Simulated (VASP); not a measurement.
# Zn3Sn2Sb5 in VASP: work function with PBE

Aim: the work function of Zn3Sn2Sb5 with PBE.

All numbers are computed with VASP 6.6.1; they aren't measurements. Logs are shortened: lines on timing, memory, paths and dates and some standing lists are left out, and cuts for length are marked.

## 1. The cell of the first run

The cell holds a slab with vacuum, 10 atoms: a = 4.486 Å, b = 6.276 Å, c = 23.971 Å, α = 90.00°, β = 90.00°, γ = 90.00°.

## 2. Work function, PBE (the (1 0 0) slab of ZnSnSb2, cut from the database cell, not relaxed)

File INCAR:

```
SYSTEM = Zn3Sn2Sb5
PREC = Accurate ; ENCUT = 520
EDIFF = 1E-6 ; ISMEAR = 0
SIGMA = 0.05 ; LREAL = .FALSE.
LASPH = .TRUE. ; NELM = 100
ALGO = Fast ; ISIF = 2
LWAVE = .FALSE. ; LCHARG = .TRUE.
LDIPOL = .TRUE. ; IDIPOL = 3
DIPOL = 0.5 0.5 0.500 ; GGA = PE
LELF = .TRUE. ; LVHAR = .TRUE.
LVACPOTAV = .TRUE.
```

File KPOINTS:

```
Automatic mesh
0
G
  6 5 1
  0 0 0
```

File POSCAR:

```
Zn3Sn2Sb5
1.0
    4.4856440300      0.0000000000      0.0000000000
    0.0000000000      6.2755422500      0.0000000000
    0.0000000000      0.0000000000     23.9712880600
Zn Sb Sn
3 5 2
Direct
    0.0000000000      0.0000000000      0.3128743012
    0.0000000000      0.0000000000      0.5000000000
    0.0000000000      0.0000000000      0.6871256988
    0.5000000000      0.7775965800      0.3128743012
    0.0000000000      0.2224034200      0.4064371506
    0.5000000000      0.7775965800      0.5000000000
    0.0000000000      0.2224034200      0.5935628494
    0.5000000000      0.7775965800      0.6871256988
    0.5000000000      0.5000000000      0.4064371506
    0.5000000000      0.5000000000      0.5935628494
```

Potentials or basis: VASP PAW PBE potentials, release 64 (Zn, Sb, Sn_d).

Run with:

```
> cat potpaw_PBE.64/Zn/POTCAR potpaw_PBE.64/Sb/POTCAR potpaw_PBE.64/Sn_d/POTCAR > POTCAR
> mpirun -np 1 vasp_std > vasp.out
```

OUTCAR:

```text
SYSTEM = Zn3Sn2Sb5
   PREC = Accurate
   ENCUT = 520
   EDIFF = 1E-6
   ISMEAR = 0
   LREAL = .FALSE.
   LASPH = .TRUE.
   NELM = 100
   ISIF = 2
   GGA = PE

 ion  position               nearest neighbor table
   1  0.000  0.000  0.313-   5 2.64   4 2.64   4 2.64
   2  0.000  0.000  0.500-   5 2.64   7 2.64   6 2.64   6 2.64
   3  0.000  0.000  0.687-   7 2.64   8 2.64   8 2.64
   4  0.500  0.778  0.313-   1 2.64   1 2.64   9 2.84
   5  0.000  0.222  0.406-   1 2.64   2 2.64   9 2.84   9 2.84
   6  0.500  0.778  0.500-   2 2.64   2 2.64  10 2.84   9 2.84
   7  0.000  0.222  0.594-   2 2.64   3 2.64  10 2.84  10 2.84
   8  0.500  0.778  0.687-   3 2.64   3 2.64  10 2.84
   9  0.500  0.500  0.406-   4 2.84   6 2.84   5 2.84   5 2.84
  10  0.500  0.500  0.594-   6 2.84   8 2.84   7 2.84   7 2.84

  LATTYP: Found a simple orthorhombic cell.
 ALAT       =     4.4856440300
 B/A-ratio  =     1.3990281458
 C/A-ratio  =     5.3440014187

  Lattice vectors:

 A1 = (   4.4856440300,   0.0000000000,   0.0000000000)
 A2 = (   0.0000000000,   6.2755422500,   0.0000000000)
 A3 = (   0.0000000000,   0.0000000000,  23.9712880600)

Analysis of symmetry for initial positions (statically):
=====================================================================
 Subroutine PRICEL returns:
 Original cell was already a primitive cell.

 Routine SETGRP: Setting up the symmetry group for a
 simple orthorhombic supercell.

 Subroutine GETGRP returns: Found  4 space group operations
 (whereof  4 operations were pure point group operations)
 out of a pool of  8 trial point group operations.

The static configuration has the point symmetry C_2v.

Analysis of symmetry for dynamics (positions and initial velocities):
=====================================================================
 Subroutine PRICEL returns:
 Original cell was already a primitive cell.

 Routine SETGRP: Setting up the symmetry group for a
 simple orthorhombic supercell.

 Subroutine GETGRP returns: Found  4 space group operations
 (whereof  4 operations were pure point group operations)
 out of a pool of  8 trial point group operations.

The dynamic configuration has the point symmetry C_2v.

 Subroutine INISYM returns: Found  4 space group operations
 (whereof  4 operations are pure point group operations),
 and found     1 'primitive' translations

----------------------------------------------------------------------------------------

                                     Primitive cell

  volume of cell :     674.7881

  direct lattice vectors                    reciprocal lattice vectors
     4.485644030  0.000000000  0.000000000     0.222933428  0.000000000  0.000000000
     0.000000000  6.275542250  0.000000000     0.000000000  0.159348780  0.000000000
     0.000000000  0.000000000 23.971288060     0.000000000  0.000000000  0.041716573

  length of vectors
     4.485644030  6.275542250 23.971288060     0.222933428  0.159348780  0.041716573

  position of ions in fractional coordinates (direct lattice)
     0.000000000  0.000000000  0.312874301
     0.000000000  0.000000000  0.500000000
     0.000000000  0.000000000  0.687125699
     0.500000000  0.777596580  0.312874301
     0.000000000  0.222403420  0.406437151
     0.500000000  0.777596580  0.500000000
     0.000000000  0.222403420  0.593562849
     0.500000000  0.777596580  0.687125699
     0.500000000  0.500000000  0.406437151
     0.500000000  0.500000000  0.593562849

  ion indices of the primitive-cell ions
   primitive index   ion index
                 1           1
                 2           2
                 3           3
                 4           4
                 5           5
                 6           6
                 7           7
                 8           8
                 9           9
                10          10

----------------------------------------------------------------------------------------

 KPOINTS: Automatic mesh

Automatic generation of k-mesh.
 Grid dimensions read from file:
 generate k-points for:    6    5    1

 Generating k-lattice:

  Cartesian coordinates                     Fractional coordinates (reciprocal lattice)
     0.037155571  0.000000000  0.000000000     0.166666667  0.000000000  0.000000000
     0.000000000  0.031869756  0.000000000     0.000000000  0.200000000  0.000000000
     0.000000000  0.000000000  0.041716573     0.000000000  0.000000000  1.000000000

  Length of vectors
     0.037155571  0.031869756  0.041716573

  Shift w.r.t. Gamma in fractional coordinates (k-lattice)
     0.000000000  0.000000000  0.000000000

 Subroutine IBZKPT returns following result:
 ===========================================

 Found     12 irreducible k-points:

 Following reciprocal coordinates:
            Coordinates               Weight
  0.000000  0.000000  0.000000      1.000000
  0.166667  0.000000  0.000000      2.000000
  0.333333  0.000000  0.000000      2.000000
  0.500000  0.000000  0.000000      1.000000
  0.000000  0.200000  0.000000      2.000000
  0.166667  0.200000  0.000000      4.000000
  0.333333  0.200000  0.000000      4.000000
  0.500000  0.200000  0.000000      2.000000
  0.000000  0.400000  0.000000      2.000000
  0.166667  0.400000  0.000000      4.000000
  0.333333  0.400000  0.000000      4.000000
  0.500000  0.400000  0.000000      2.000000
   k-points           NKPTS =     12   k-points in BZ     NKDIM =     12   number of bands    NBANDS=     53
   number of dos      NEDOS =    301   number of ions     NIONS =     10
   total plane-waves  NPLWV = 311040
   dimension x,y,z NGX =    36 NGY =   48 NGZ =  180
   dimension x,y,z NGXF=    72 NGYF=   96 NGZF=  360
   ions per type =               3   5   2
   NGX,Y,Z   is equivalent  to a cutoff of  13.34, 12.72, 12.48 a.u.
   NGXF,Y,Z  is equivalent  to a cutoff of  26.68, 25.43, 24.97 a.u.
 SYSTEM =  Zn3Sn2Sb5
   PREC   = accura    normal or accurate (medium, high low for compatibility)
   ISTART =      0    job   : 0-new  1-cont  2-samecut
   ICHARG =      2    charge: 1-file 2-atom 10-const
   ISPIN  =      1    spin polarized calculation?
   LNONCOLLINEAR =      F non collinear calculations
   LSORBIT =      F    spin-orbit coupling
   LASPH  =      T    aspherical Exc in radial PAW
   ENCUT  =  520.0 eV  38.22 Ry    6.18 a.u.   8.34 11.67 44.57*2*pi/ulx,y,z
   NELM   =    100;   NELMIN=  2; NELMDL= -5     # of ELM steps
   EDIFF  = 0.1E-05   stopping-criterion for ELM
   LREAL  =      F    real-space projection
   EDIFFG = 0.1E-04   stopping-criterion for IOM
   NSW    =      0    number of steps for IOM
   IBRION =     -1    ionic relax: 0-MD 1-quasi-New 2-CG
   NFREE  =      0    steps in history (QN), initial steepest desc. (CG)
   ISIF   =      2    stress and relaxation
   ISYM   =      2    0-nonsym 1-usesym 2-fastsym
   POTIM  = 0.5000    time-step for ionic-motion
   TEBEG  =    0.0;   TEEND  =   0.0 temperature during run
   PSTRESS=    0.0 pullay stress
   NELECT =      89.0000    total number of electrons
   NUPDOWN=      -1.0000    fix difference up-down
   EMIN   =  10.00;   EMAX   =-10.00  energy-range for DOS
   EFERMI =   0.00;   METHOD = LEGACY
   ISMEAR =     0;   SIGMA  =   0.05  broadening in eV -4-tet -1-fermi 0-gaus
   EFERMI_NEDOS =   21; number of points for ismear=-14 and -15
   IALGO  =     68    algorithm
   IMIX   =      4    mixing-type and parameters
     AMIX     =   0.40;   BMIX     =  1.00
     AMIX_MAG =   1.60;   BMIX_MAG =  1.00
  volume/ion in A,a.u.               =      67.48       455.37
  Fermi-wavevector in a.u.,A,eV,Ry     =   0.833327  1.574761  9.448357  0.694435
  Thomas-Fermi vector in A             =   1.946533
   LORBIT       =      0    0 simple, 1 ext, 2 COOP (PROOUT), +10 PAW based schemes
   GGA     = PE    functional components
   LHFCALC =     F    Hartree Fock is set to
   AEXX    =    0.0000 exact exchange contribution
   IVDW    =     0    specifies the selected vdW correction
   LEPSILON=     F    determine dielectric tensor
   LRPA    =     F    only Hartree local field effects (RPA)
 non-spin polarized calculation
 RMM-DIIS sequential band-by-band and
 Gauss-broadening in eV      SIGMA  =   0.05
  energy-cutoff  :      520.00
  volume of cell :      674.79
 maximum number of plane-waves:     18229
 NGX is ok and might be reduce to    36
   NGX = 17   NGY = 23   NGZ = 89

 number of electron      89.0000005 magnetization

 dipolmoment           0.000000      0.000000     -0.000000 electrons x Angstroem

 Free energy of the ion-electron system (eV)
  ---------------------------------------------------
  ext. energy  EPLUGINS =         0.00000000
  ---------------------------------------------------
  free energy    TOTEN  =       -29.91385100 eV

  energy without entropy =      -29.90900589  energy(sigma->0) =      -29.91142844

 E-fermi :  -0.4028     XC(G=0):  -4.6632

 val. band max:       -0.4241434533   @ k =   0.3333   0.4000   0.0000
 cond. band min:      -0.3456079852   @ k =   0.1667   0.4000   0.0000
 fundamental gap:      0.0785354680
 Fermi energy:        -0.4028009004

 k-point     1 :       0.0000    0.0000    0.0000
  band No.  band energies     occupation
      1     -21.9473      2.00000
      2     -21.9415      2.00000
      3     -21.9411      2.00000
      4     -21.9388      2.00000
      5     -21.9337      2.00000
      6     -21.9335      2.00000
[... 45 lines left out ...]
     52       2.2828      0.00000
     53       2.4426      0.00000

 k-point     2 :       0.1667    0.0000    0.0000
  band No.  band energies     occupation
      1     -21.9459      2.00000
      2     -21.9411      2.00000
      3     -21.9400      2.00000
      4     -21.9387      2.00000
      5     -21.9350      2.00000
      6     -21.9340      2.00000
[... 552 lines left out ...]
 k-point    12 :       0.5000    0.4000    0.0000
  band No.  band energies     occupation
      1     -21.9432      2.00000
      2     -21.9424      2.00000
      3     -21.9421      2.00000
      4     -21.9385      2.00000
      5     -21.9354      2.00000
      6     -21.9305      2.00000
[... 45 lines left out ...]
     52       2.7389      0.00000
     53       2.7515      0.00000

------------------------ aborting loop because EDIFF is reached ----------------------------------------

  FORCE on cell =-STRESS in cart. coord.  units (eV):
  Direction    XX          YY          ZZ          XY          YZ          ZX
  --------------------------------------------------------------------------------------
  -------------------------------------------------------------------------------------
  Total        3.0993483      0.4495707      2.4042216      0.0000000      0.0000000      0.0000000
  in kB        7.3589106      1.0674343      5.7084427      0.0000000      0.0000000      0.0000000
  external PRESSURE =       4.7115959 kB  Pullay stress =       0.0000000 kB

 VOLUME and BASIS-vectors are now :
 -----------------------------------------------------------------------------
  energy-cutoff  :      520.00
  volume of cell :      674.79
      direct lattice vectors                 reciprocal lattice vectors
     4.485644030  0.000000000  0.000000000     0.222933428  0.000000000  0.000000000
     0.000000000  6.275542250  0.000000000     0.000000000  0.159348780  0.000000000
     0.000000000  0.000000000 23.971288060     0.000000000  0.000000000  0.041716573

 POSITION                                       TOTAL-FORCE (eV/Angst)
 -----------------------------------------------------------------------------------
      0.00000      0.00000      7.50000        -0.000000     -0.707446      0.557103
      0.00000      0.00000     11.98564        -0.000000     -0.236086      0.000000
      0.00000      0.00000     16.47129        -0.000000     -0.707446     -0.557103
      2.24282      4.87984      7.50000        -0.000000      0.203823     -0.697178
      0.00000      1.39570      9.74282        -0.000000      0.083247     -0.203613
      2.24282      4.87984     11.98564        -0.000000      0.048097      0.000000
      0.00000      1.39570     14.22847        -0.000000      0.083247      0.203613
      2.24282      4.87984     16.47129        -0.000000      0.203823      0.697178
      2.24282      3.13777      9.74282         0.000000      0.514370     -0.058464
      2.24282      3.13777     14.22847         0.000000      0.514370      0.058464
 -----------------------------------------------------------------------------------
    total drift:                                0.000000      0.002663     -0.000000

  FREE ENERGIE OF THE ION-ELECTRON SYSTEM (eV)
  ---------------------------------------------------
  free  energy   TOTEN  =       -29.9138509971 eV

  energy  without entropy=      -29.9090058888  energy(sigma->0) =      -29.91142844

 vacuum level on the upper side and lower side of the slab         3.969         3.969
```

Wall time 19 min (1 thread of Intel Xeon Platinum 8488C (Sapphire Rapids), shared host); peak memory 0.88 GiB.

What came out:

```
Free energy                     : -29.9139 eV
Largest force                   : 0.900 eV/Å
Band gap on the k mesh          : none (metal or under the smearing width)
Work function of the upper face : 4.37 eV
Work function of the lower face : 4.37 eV
```

Forces in eV/Å, atoms in the order of the input:
```
Zn   0.000 -0.707  0.557
Zn   0.000 -0.236  0.000
Zn   0.000 -0.707 -0.557
Sb   0.000  0.204 -0.697
Sb   0.000  0.083 -0.204
Sb   0.000  0.048  0.000
Sb   0.000  0.083  0.204
Sb   0.000  0.204  0.697
Sn   0.000  0.514 -0.058
Sn   0.000  0.514  0.058
```

Levels at points of the mesh, in eV from the Fermi level:
| k point | band 41 | band 42 | band 43 | band 44 | band 45 | band 46 | band 47 | band 48 | band 49 | band 50 |
| --- | --- | --- | --- | --- | --- | --- | --- | --- | --- | --- |
| (0.00, 0.00, 0.00) | -0.65 | -0.45 | -0.05 | 0.09 | 0.15 | 0.73 | 1.17 | 1.24 | 1.81 | 2.19 |
| (0.50, 0.00, 0.00) | -1.90 | -1.52 | -1.23 | -0.53 | -0.33 | 1.09 | 1.25 | 1.29 | 1.59 | 2.01 |

Spin-orbit coupling is left out, which matters for the levels of Sb.
